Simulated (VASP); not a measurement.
# Bi (Im-3m) in VASP: notebook

Bi is run at these levels: LDA, r2SCAN; tasks: single point, relaxation of cell and atoms.

Program: VASP 6.6.1. These are calculated values, not measurements. Logs are shortened: lines on timing, memory, paths and dates and some standing lists are left out, and cuts for length are marked.

**1. The cell of the first run**

Symmetry: Im-3m, No. 229, cubic system. The conventional cell has a = 3.883 Å, b = 3.883 Å, c = 3.883 Å, α = 90.00°, β = 90.00°, γ = 90.00°. Within 4.4 Å of Bi (site symmetry m-3m) lie 14 Bi at 3.36 to 3.88 Å.

This isn't the form of Bi at room conditions, which is rhombohedral.

**2. Single point, LDA**

INCAR

```
SYSTEM = Bi
PREC     = Accurate       ! precision mode
ENCUT    = 520            ! plane-wave cutoff, eV
EDIFF    = 1E-6           ! SCF threshold, eV
ISMEAR   = 1              ! smearing method
SIGMA    = 0.2            ! smearing width, eV
LREAL    = .False.        ! projectors in reciprocal space
LASPH    = .True.         ! aspherical terms in the spheres
NELM     = 60             ! most SCF steps
ALGO     = Normal         ! electronic algorithm
ISIF     = 2              ! what is computed and relaxed
LWAVE    = .False.        ! write WAVECAR
LCHARG   = .False.        ! write CHGCAR
GGA      = CA             ! functional
NBANDS   = 14             ! bands
```

KPOINTS

```
regular mesh
0
Gamma
  16 16 16
  0 0 0
```

POSCAR

```
Bi
1.0
   -1.9412868371      1.9412868371      1.9412868371
    1.9412868371     -1.9412868371      1.9412868371
    1.9412868371      1.9412868371     -1.9412868371
Bi
1
Direct
    0.0000000000      0.0000000000      0.0000000000
```

Potentials or basis: VASP PAW LDA potentials, release 64 (Bi_d).

On the command line:

```sh
> cat potpaw_LDA.64/Bi_d/POTCAR > POTCAR
> mpirun -np 1 vasp_std > vasp.out
```

OUTCAR:

```text
SYSTEM = Bi
   PREC = Accurate
   ENCUT = 520
   EDIFF = 1E-6
   ISMEAR = 1
   LREAL = .False.
   LASPH = .True.
   NELM = 60
   ISIF = 2
   GGA = CA

 ion  position               nearest neighbor table
   1  0.000  0.000  0.000-

  LATTYP: Found a body centered cubic cell.
 ALAT       =     3.8825736742

  Lattice vectors:

 A1 = (  -1.9412868371,   1.9412868371,   1.9412868371)
 A2 = (   1.9412868371,  -1.9412868371,   1.9412868371)
 A3 = (   1.9412868371,   1.9412868371,  -1.9412868371)

Analysis of symmetry for initial positions (statically):
=====================================================================
 Subroutine PRICEL returns:
 Original cell was already a primitive cell.

 Routine SETGRP: Setting up the symmetry group for a
 body centered cubic supercell.

 Subroutine GETGRP returns: Found 48 space group operations
 (whereof 48 operations were pure point group operations)
 out of a pool of 48 trial point group operations.

The static configuration has the point symmetry O_h .

Analysis of symmetry for dynamics (positions and initial velocities):
=====================================================================
 Subroutine PRICEL returns:
 Original cell was already a primitive cell.

 Routine SETGRP: Setting up the symmetry group for a
 body centered cubic supercell.

 Subroutine GETGRP returns: Found 48 space group operations
 (whereof 48 operations were pure point group operations)
 out of a pool of 48 trial point group operations.

The dynamic configuration has the point symmetry O_h .

 Subroutine INISYM returns: Found 48 space group operations
 (whereof 48 operations are pure point group operations),
 and found     1 'primitive' translations

----------------------------------------------------------------------------------------

                                     Primitive cell

  volume of cell :      29.2637

  direct lattice vectors                    reciprocal lattice vectors
    -1.941286837  1.941286837  1.941286837     0.000000000  0.257561114  0.257561114
     1.941286837 -1.941286837  1.941286837     0.257561114  0.000000000  0.257561114
     1.941286837  1.941286837 -1.941286837     0.257561114  0.257561114  0.000000000

  length of vectors
     3.362407434  3.362407434  3.362407434     0.364246420  0.364246420  0.364246420

  position of ions in fractional coordinates (direct lattice)
     0.000000000  0.000000000  0.000000000

  ion indices of the primitive-cell ions
   primitive index   ion index
                 1           1

----------------------------------------------------------------------------------------

 KPOINTS: regular mesh

Automatic generation of k-mesh.
 Grid dimensions read from file:
 generate k-points for:   16   16   16

 Generating k-lattice:

  Cartesian coordinates                     Fractional coordinates (reciprocal lattice)
     0.000000000  0.016097570  0.016097570     0.062500000  0.000000000  0.000000000
     0.016097570  0.000000000  0.016097570     0.000000000  0.062500000  0.000000000
     0.016097570  0.016097570  0.000000000     0.000000000  0.000000000  0.062500000

  Length of vectors
     0.022765401  0.022765401  0.022765401

  Shift w.r.t. Gamma in fractional coordinates (k-lattice)
     0.000000000  0.000000000  0.000000000

 Subroutine IBZKPT returns following result:
 ===========================================

 Found    145 irreducible k-points:

 Following reciprocal coordinates:
            Coordinates               Weight
  0.000000  0.000000  0.000000      1.000000
  0.062500  0.000000  0.000000     12.000000
  0.125000  0.000000  0.000000     12.000000
  0.187500  0.000000  0.000000     12.000000
  0.250000  0.000000  0.000000     12.000000
  0.312500  0.000000  0.000000     12.000000
[... 16 lines left out ...]
  0.187500  0.187500  0.000000     24.000000
  0.250000  0.187500  0.000000     48.000000
 [... further k-points ...]
   k-points           NKPTS =    145   k-points in BZ     NKDIM =    145   number of bands    NBANDS=     14
   number of dos      NEDOS =    301   number of ions     NIONS =      1
   total plane-waves  NPLWV =  21952
   dimension x,y,z NGX =    28 NGY =   28 NGZ =   28
   dimension x,y,z NGXF=    56 NGYF=   56 NGZF=   56
   ions per type =               1
   NGX,Y,Z   is equivalent  to a cutoff of  13.84, 13.84, 13.84 a.u.
   NGXF,Y,Z  is equivalent  to a cutoff of  27.69, 27.69, 27.69 a.u.
 SYSTEM =  Bi
   PREC   = accura    normal or accurate (medium, high low for compatibility)
   ISTART =      0    job   : 0-new  1-cont  2-samecut
   ICHARG =      2    charge: 1-file 2-atom 10-const
   ISPIN  =      1    spin polarized calculation?
   LNONCOLLINEAR =      F non collinear calculations
   LSORBIT =      F    spin-orbit coupling
   LASPH  =      T    aspherical Exc in radial PAW
   ENCUT  =  520.0 eV  38.22 Ry    6.18 a.u.   6.25  6.25  6.25*2*pi/ulx,y,z
   NELM   =     60;   NELMIN=  2; NELMDL= -5     # of ELM steps
   EDIFF  = 0.1E-05   stopping-criterion for ELM
   LREAL  =      F    real-space projection
   EDIFFG = 0.1E-04   stopping-criterion for IOM
   NSW    =      0    number of steps for IOM
   IBRION =     -1    ionic relax: 0-MD 1-quasi-New 2-CG
   NFREE  =      0    steps in history (QN), initial steepest desc. (CG)
   ISIF   =      2    stress and relaxation
   ISYM   =      2    0-nonsym 1-usesym 2-fastsym
   POTIM  = 0.5000    time-step for ionic-motion
   TEBEG  =    0.0;   TEEND  =   0.0 temperature during run
   PSTRESS=    0.0 pullay stress
   NELECT =      15.0000    total number of electrons
   NUPDOWN=      -1.0000    fix difference up-down
   EMIN   =  10.00;   EMAX   =-10.00  energy-range for DOS
   EFERMI =   0.00;   METHOD = LEGACY
   ISMEAR =     1;   SIGMA  =   0.20  broadening in eV -4-tet -1-fermi 0-gaus
   EFERMI_NEDOS =   21; number of points for ismear=-14 and -15
   IALGO  =     38    algorithm
   IMIX   =      4    mixing-type and parameters
     AMIX     =   0.40;   BMIX     =  1.00
     AMIX_MAG =   1.60;   BMIX_MAG =  1.00
  volume/ion in A,a.u.               =      29.26       197.48
  Fermi-wavevector in a.u.,A,eV,Ry     =   1.310174  2.475869 23.355150  1.716555
  Thomas-Fermi vector in A             =   2.440722
   LORBIT       =      0    0 simple, 1 ext, 2 COOP (PROOUT), +10 PAW based schemes
   GGA     = CA    functional components
   LHFCALC =     F    Hartree Fock is set to
   AEXX    =    0.0000 exact exchange contribution
   IVDW    =     0    specifies the selected vdW correction
   LEPSILON=     F    determine dielectric tensor
   LRPA    =     F    only Hartree local field effects (RPA)
 non-spin polarized calculation
 Methfessel and Paxton  Order N= 1 SIGMA  =   0.20
  energy-cutoff  :      520.00
  volume of cell :       29.26
 maximum number of plane-waves:       802
 NGX is ok and might be reduce to    28
   NGX = 13   NGY = 13   NGZ = 13

 number of electron      15.0000005 magnetization

 Free energy of the ion-electron system (eV)
  ---------------------------------------------------
  ext. energy  EPLUGINS =         0.00000000
  ---------------------------------------------------
  free energy    TOTEN  =        -4.46572478 eV

  energy without entropy =       -4.46526821  energy(sigma->0) =       -4.46557259

 E-fermi :   8.4492     XC(G=0): -10.8259

 val. band max:        8.4053163246   @ k =  -0.1875   0.2500   0.1250
 cond. band min:       8.4540090804   @ k =   0.3125   0.1250   0.0625
 fundamental gap:      0.0486927558
 Fermi energy:         8.4491833313

 k-point     1 :       0.0000    0.0000    0.0000
  band No.  band energies     occupation
      1     -14.5622      2.00000
      2     -14.5622      2.00000
      3     -14.5622      2.00000
      4     -14.4020      2.00000
      5     -14.4020      2.00000
      6      -5.5097      2.00000
      7      13.9693      0.00000
      8      13.9693      0.00000
      9      13.9693      0.00000
     10      18.5218      0.00000
     11      18.9963      0.00000
     12      18.9963      0.00000
     13      18.9963      0.00000
     14      20.5893      0.00000

 k-point     2 :       0.0625    0.0000    0.0000
  band No.  band energies     occupation
      1     -14.5641      2.00000
      2     -14.5590      2.00000
      3     -14.5525      2.00000
      4     -14.4042      2.00000
      5     -14.4023      2.00000
      6      -5.4330      2.00000
      7      13.1523      0.00000
      8      13.7219      0.00000
      9      13.8932      0.00000
     10      18.2654      0.00000
     11      18.6498      0.00000
     12      18.8841      0.00000
     13      19.1422      0.00000
     14      20.9224      0.00000

 k-point     3 :       0.1250    0.0000    0.0000
  band No.  band energies     occupation
      1     -14.5696      2.00000
      2     -14.5505      2.00000
      3     -14.5249      2.00000
      4     -14.4102      2.00000
      5     -14.4033      2.00000
      6      -5.2038      2.00000
      7      11.4649     -0.00000
      8      13.1120      0.00000
      9      13.6717      0.00000
     10      17.2812      0.00000
     11      18.0647      0.00000
     12      18.7641      0.00000
     13      20.0889      0.00000
     14      21.7918      0.00000
[... 324 lines left out ...]
 k-point    23 :       0.1875    0.1875    0.0000
  band No.  band energies     occupation
      1     -14.5761      2.00000
      2     -14.5249      2.00000
      3     -14.4296      2.00000
      4     -14.4147      2.00000
      5     -14.3853      2.00000
      6      -3.5433      2.00000
      7       6.4534      2.00000
      8       9.2356     -0.00000
      9      11.8646     -0.00000
     10      16.8803      0.00000
     11      17.6904      0.00000
     12      20.3087      0.00000
     13      21.6274      0.00000
     14      23.1877      0.00000

 k-point    24 :       0.2500    0.1875    0.0000
  band No.  band energies     occupation
      1     -14.5789      2.00000
      2     -14.5139      2.00000
      3     -14.4270      2.00000
      4     -14.4182      2.00000
      5     -14.3604      2.00000
      6      -2.9171      2.00000
      7       5.3500      2.00000
      8       8.3029      1.94058
      9      11.5095     -0.00000
     10      16.7361      0.00000
     11      18.1177      0.00000
     12      20.4668      0.00000
     13      22.7145      0.00000
     14      22.9515      0.00000

 [... further k-points ...]

------------------------ aborting loop because EDIFF is reached ----------------------------------------

  FORCE on cell =-STRESS in cart. coord.  units (eV):
  Direction    XX          YY          ZZ          XY          YZ          ZX
  --------------------------------------------------------------------------------------
  -------------------------------------------------------------------------------------
  Total        0.0185468      0.0185468      0.0185468     -0.0000000     -0.0000000      0.0000000
  in kB        1.0154322      1.0154322      1.0154322     -0.0000000     -0.0000000      0.0000000
  external PRESSURE =       1.0154322 kB  Pullay stress =       0.0000000 kB

 VOLUME and BASIS-vectors are now :
 -----------------------------------------------------------------------------
  energy-cutoff  :      520.00
  volume of cell :       29.26
      direct lattice vectors                 reciprocal lattice vectors
    -1.941286837  1.941286837  1.941286837     0.000000000  0.257561114  0.257561114
     1.941286837 -1.941286837  1.941286837     0.257561114  0.000000000  0.257561114
     1.941286837  1.941286837 -1.941286837     0.257561114  0.257561114  0.000000000

 POSITION                                       TOTAL-FORCE (eV/Angst)
 -----------------------------------------------------------------------------------
      0.00000      0.00000      0.00000        -0.000000     -0.000000      0.000000
 -----------------------------------------------------------------------------------
    total drift:                               -0.000000     -0.000000     -0.000000

  FREE ENERGIE OF THE ION-ELECTRON SYSTEM (eV)
  ---------------------------------------------------
  free  energy   TOTEN  =        -4.4657247781 eV

  energy  without entropy=       -4.4652682101  energy(sigma->0) =       -4.46557259
```

Run time: 18 s. Hardware: 1 thread of Intel Xeon 6975P-C (Granite Rapids), shared host; peak memory 0.17 GiB.

Results:

* Free energy: -4.4657 eV
* Pressure: 0.1 GPa
* Band gap on the k mesh: zero (an odd number of electrons rules out a gap without spin polarisation)

Levels at points of the mesh, in eV from the Fermi level:
```tsv
k point	band 3	band 4	band 5	band 6	band 7	band 8	band 9	band 10	band 11	band 12
(0.00, 0.00, 0.00)	-23.01	-22.85	-22.85	-13.96	5.52	5.52	5.52	10.07	10.55	10.55
(0.50, 0.00, 0.00)	-22.86	-22.86	-22.75	-10.56	-5.42	1.67	3.61	6.29	7.81	12.78
(0.50, 0.50, 0.50)	-22.77	-22.77	-22.77	-8.18	-1.94	-1.94	-1.94	3.56	3.56	15.52
```

Caveat: spin-orbit coupling is left out, which moves the levels of the heavy elements.

(Continued in part 2 of 2.)
